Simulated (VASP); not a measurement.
# MgZrF6 (Fm-3m) in VASP: single point with r2SCAN+D3(BJ)

Aim: the single point of MgZrF6 with r2SCAN+D3(BJ).

Program: VASP 6.6.1. These are calculated values, not measurements. Logs are shortened: lines on timing, memory, paths and dates and some standing lists are left out, and cuts for length are marked.

## 1. The cell of the first run

It takes space group Fm-3m (No. 225, cubic). The conventional cell has a = 7.976 Å, b = 7.976 Å, c = 7.976 Å, α = 90.00°, β = 90.00°, γ = 90.00°. Within 2.6 Å of Mg (site symmetry m-3m) lie 6 F at 1.98 Å. Zr (site symmetry m-3m) has 6 F at 2.01 Å within 2.7 Å. Within 2.6 Å of F (site symmetry 4mm) lie 1 Mg at 1.98 Å and 1 Zr at 2.01 Å.

## 2. Single point, r2SCAN+D3(BJ)

POSCAR

```
MgZrF6
1.0
    0.0000000000      3.9880200000      3.9880200000
    3.9880200000      0.0000000000      3.9880200000
    3.9880200000      3.9880200000      0.0000000000
Mg Zr F
1 1 6
Direct
    0.5000000000      0.5000000000      0.5000000000
    0.0000000000      0.0000000000      0.0000000000
    0.7476200000      0.2523800000      0.2523800000
    0.2523800000      0.7476200000      0.7476200000
    0.2523800000      0.7476200000      0.2523800000
    0.7476200000      0.2523800000      0.7476200000
    0.2523800000      0.2523800000      0.7476200000
    0.7476200000      0.7476200000      0.2523800000
```

INCAR.step1

```
ALGO = Normal
EDIFF = 1E-4
ENCUT = 520
GGA = PE
ISMEAR = 0
LASPH = True
LCHARG = False
LREAL = False
LWAVE = True
NBANDS = 38
NELM = 60
PREC = Accurate
SIGMA = 0.01
```

INCAR.step2

```
ALGO = Normal
EDIFF = 1E-7
ENCUT = 520
ISIF = 2
ISMEAR = 0
ISTART = 1
IVDW = 12
LASPH = True
LCHARG = False
LMIXTAU = True
LREAL = False
LWAVE = False
METAGGA = R2SCAN
NBANDS = 38
NELM = 60
PREC = Accurate
SIGMA = 0.01
VDW_A1 = 0.49484001
VDW_A2 = 5.73083694
VDW_S6 = 1.0
VDW_S8 = 0.78981345
```

KPOINTS

```
k-points
0
Gamma
  4 4 4
```

Potentials or basis: VASP PAW PBE potentials, release 64 (Mg, Zr_sv, F).

Started as:

```bash
$ cat potpaw_PBE.64/Mg/POTCAR potpaw_PBE.64/Zr_sv/POTCAR potpaw_PBE.64/F/POTCAR > POTCAR
$ cp INCAR.step1 INCAR
$ mpirun -np 1 vasp_std > vasp.out
$ cp INCAR.step2 INCAR
$ mpirun -np 1 vasp_std > vasp.out
```

OUTCAR:

```text
EDIFF = 1E-7
   ENCUT = 520
   ISIF = 2
   ISMEAR = 0
   ISTART = 1
   IVDW = 12
   LASPH = True
   LREAL = False
   METAGGA = R2SCAN
   NELM = 60
   PREC = Accurate
 IVDW          = 12

 ion  position               nearest neighbor table
   1  0.500  0.500  0.500-   3 1.98   4 1.98   5 1.98   6 1.98   7 1.98   8 1.98
   2  0.000  0.000  0.000-   3 2.01   4 2.01   5 2.01   6 2.01   7 2.01   8 2.01
   3  0.748  0.252  0.252-   1 1.98   2 2.01
   4  0.252  0.748  0.748-   1 1.98   2 2.01
   5  0.252  0.748  0.252-   1 1.98   2 2.01
   6  0.748  0.252  0.748-   1 1.98   2 2.01
   7  0.252  0.252  0.748-   1 1.98   2 2.01
   8  0.748  0.748  0.252-   1 1.98   2 2.01

  LATTYP: Found a face centered cubic cell.
 ALAT       =     7.9760400000

  Lattice vectors:

 A1 = (   0.0000000000,   3.9880200000,   3.9880200000)
 A2 = (   3.9880200000,   0.0000000000,   3.9880200000)
 A3 = (   3.9880200000,   3.9880200000,   0.0000000000)

Analysis of symmetry for initial positions (statically):
=====================================================================
 Subroutine PRICEL returns:
 Original cell was already a primitive cell.

 Routine SETGRP: Setting up the symmetry group for a
 face centered cubic supercell.

 Subroutine GETGRP returns: Found 48 space group operations
[... 9 lines left out ...]

 Routine SETGRP: Setting up the symmetry group for a
 face centered cubic supercell.

 Subroutine GETGRP returns: Found 48 space group operations
[... 11 lines left out ...]
                                     Primitive cell

  volume of cell :     126.8534

  direct lattice vectors                    reciprocal lattice vectors
     0.000000000  3.988020000  3.988020000    -0.125375500  0.125375500  0.125375500
     3.988020000  0.000000000  3.988020000     0.125375500 -0.125375500  0.125375500
     3.988020000  3.988020000  0.000000000     0.125375500  0.125375500 -0.125375500

  length of vectors
     5.639911971  5.639911971  5.639911971     0.217156735  0.217156735  0.217156735

  position of ions in fractional coordinates (direct lattice)
     0.500000000  0.500000000  0.500000000
     0.000000000  0.000000000  0.000000000
     0.747620000  0.252380000  0.252380000
     0.252380000  0.747620000  0.747620000
     0.252380000  0.747620000  0.252380000
     0.747620000  0.252380000  0.747620000
     0.252380000  0.252380000  0.747620000
     0.747620000  0.747620000  0.252380000

  ion indices of the primitive-cell ions
[... 66 lines left out ...]
   EDIFFG = 0.1E-05   stopping-criterion for IOM
   NSW    =      0    number of steps for IOM
   IBRION =     -1    ionic relax: 0-MD 1-quasi-New 2-CG
   NFREE  =      0    steps in history (QN), initial steepest desc. (CG)
   ISIF   =      2    stress and relaxation
   ISYM   =      2    0-nonsym 1-usesym 2-fastsym
   POTIM  = 0.5000    time-step for ionic-motion
   TEBEG  =    0.0;   TEEND  =   0.0 temperature during run
   PSTRESS=    0.0 pullay stress
   NELECT =      56.0000    total number of electrons
   NUPDOWN=      -1.0000    fix difference up-down
   EMIN   =  10.00;   EMAX   =-10.00  energy-range for DOS
   EFERMI =   0.00;   METHOD = LEGACY
   ISMEAR =     0;   SIGMA  =   0.01  broadening in eV -4-tet -1-fermi 0-gaus
   EFERMI_NEDOS =   21; number of points for ismear=-14 and -15
   IALGO  =     38    algorithm
   IMIX   =      4    mixing-type and parameters
     AMIX     =   0.40;   BMIX     =  1.00
     AMIX_MAG =   1.60;   BMIX_MAG =  1.00
  volume/ion in A,a.u.               =      15.86       107.01
  Fermi-wavevector in a.u.,A,eV,Ry     =   1.246532  2.355604 21.141312  1.553843
  Thomas-Fermi vector in A             =   2.380705
   LORBIT       =      0    0 simple, 1 ext, 2 COOP (PROOUT), +10 PAW based schemes
   METAGGA = R2SCAN    functional components
   LHFCALC =     F    Hartree Fock is set to
   AEXX    =    0.0000 exact exchange contribution
   IVDW    =    12    specifies the selected vdW correction
   LEPSILON=     F    determine dielectric tensor
   LRPA    =     F    only Hartree local field effects (RPA)
 non-spin polarized calculation
 Gauss-broadening in eV      SIGMA  =   0.01
  energy-cutoff  :      520.00
  volume of cell :      126.85
 maximum number of plane-waves:      3479
 NGX is ok and might be reduce to    42
   NGX = 21   NGY = 21   NGZ = 21

 number of electron      56.0000014 magnetization

 Free energy of the ion-electron system (eV)
  ---------------------------------------------------
  ext. energy  EPLUGINS =         0.00000000
  ---------------------------------------------------
  free energy    TOTEN  =       -77.30134854 eV

  energy without entropy =      -77.30134854  energy(sigma->0) =      -77.30134854

 E-fermi :  -3.2789     XC(G=0):  -8.5859

 val. band max:       -3.4311532181   @ k =   0.0000   0.0000   0.0000
 cond. band min:       4.1143430797   @ k =   0.0000   0.0000   0.0000
 fundamental gap:      7.5454962977
 Fermi energy:        -3.2789275428

 k-point     1 :       0.0000    0.0000    0.0000
  band No.  band energies     occupation
      1     -50.9365      2.00000
      2     -28.8739      2.00000
      3     -28.8739      2.00000
      4     -28.8739      2.00000
      5     -24.7346      2.00000
      6     -24.4322      2.00000
[... 317 lines left out ...]
     37       9.9702      0.00000
     38      12.4403      0.00000

------------------------ aborting loop because EDIFF is reached ----------------------------------------

 Edisp (eV)   -0.36837

 E8    (eV) :    -0.1078

  FORCE on cell =-STRESS in cart. coord.  units (eV):
  Direction    XX          YY          ZZ          XY          YZ          ZX
  --------------------------------------------------------------------------------------
  -------------------------------------------------------------------------------------
  Total      -0.52529    -0.52529    -0.52529    -0.00000     0.00000    -0.00000
  in kB      -6.63452    -6.63452    -6.63452    -0.00000     0.00000    -0.00000
  external pressure =       -6.63 kB  Pullay stress =        0.00 kB

 VOLUME and BASIS-vectors are now :
 -----------------------------------------------------------------------------
  energy-cutoff  :      520.00
  volume of cell :      126.85
      direct lattice vectors                 reciprocal lattice vectors
     0.000000000  3.988020000  3.988020000    -0.125375500  0.125375500  0.125375500
     3.988020000  0.000000000  3.988020000     0.125375500 -0.125375500  0.125375500
     3.988020000  3.988020000  0.000000000     0.125375500  0.125375500 -0.125375500

 POSITION                                       TOTAL-FORCE (eV/Angst)
 -----------------------------------------------------------------------------------
      3.98802      3.98802      3.98802         0.000000      0.000000      0.000000
      0.00000      0.00000      0.00000         0.000000      0.000000      0.000000
      2.01299      3.98802      3.98802         0.074675      0.000000      0.000000
      5.96305      3.98802      3.98802        -0.074675      0.000000      0.000000
      3.98802      2.01299      3.98802         0.000000      0.074675      0.000000
      3.98802      5.96305      3.98802         0.000000     -0.074675      0.000000
      3.98802      3.98802      2.01299         0.000000      0.000000      0.074675
      3.98802      3.98802      5.96305         0.000000      0.000000     -0.074675
 -----------------------------------------------------------------------------------
    total drift:                                0.000000      0.000000     -0.000000

  FREE ENERGIE OF THE ION-ELECTRON SYSTEM (eV)
  ---------------------------------------------------
  free  energy   TOTEN  =       -77.6697169396 eV

  energy  without entropy=      -77.6697169396  energy(sigma->0) =      -77.66971694
```

OSZICAR.step1:

```text
N       E                     dE             d eps       ncg     rms          rms(c)
DAV:   1     0.466935880634E+03    0.46694E+03   -0.31539E+04   608   0.140E+03
DAV:   2    -0.275325324892E+02   -0.49447E+03   -0.48486E+03   732   0.365E+02
DAV:   3    -0.557393735035E+02   -0.28207E+02   -0.28115E+02   738   0.910E+01
DAV:   4    -0.572777658862E+02   -0.15384E+01   -0.15352E+01  1026   0.135E+01
DAV:   5    -0.572859180198E+02   -0.81521E-02   -0.81519E-02   724   0.108E+00    0.291E+01
DAV:   6    -0.504451332950E+02    0.68408E+01   -0.21319E+01   676   0.340E+01    0.115E+01
DAV:   7    -0.505532370035E+02   -0.10810E+00   -0.21068E+00   804   0.632E+00    0.760E+00
DAV:   8    -0.505922412402E+02   -0.39004E-01   -0.49626E-01   720   0.481E+00    0.203E+00
DAV:   9    -0.505601589151E+02    0.32082E-01   -0.18076E-01   692   0.255E+00    0.558E-01
DAV:  10    -0.505618530686E+02   -0.16942E-02   -0.10643E-02   660   0.983E-01    0.293E-01
DAV:  11    -0.505614877480E+02    0.36532E-03   -0.92495E-04   696   0.278E-01    0.403E-02
DAV:  12    -0.505614479172E+02    0.39831E-04   -0.18046E-04   470   0.103E-01
   1 F= -.50561448E+02 E0= -.50561448E+02  d E =-.425163-138
```

Wall time 5.4 min (1 thread of Intel Xeon 8259CL, shared host); peak memory 0.3 GiB.

Results:

```yaml
Free_energy: -77.6697 eV
Pressure: -0.7 GPa
Largest_force: 0.075 eV/Å
Band_gap_on_the_k_mesh: 7.55 eV, direct
Dispersion_energy_per_atom: -0.046 eV
```

Forces in eV/Å, atoms in the order of the input:
```
Mg   0.000  0.000  0.000
Zr   0.000  0.000  0.000
F    0.075  0.000  0.000
F   -0.075  0.000  0.000
F    0.000  0.075  0.000
F    0.000 -0.075  0.000
F    0.000  0.000  0.075
F    0.000  0.000 -0.075
```

Caveat: three body term missing; the PAW data sets were made with another functional, which shifts forces and pressure a little.
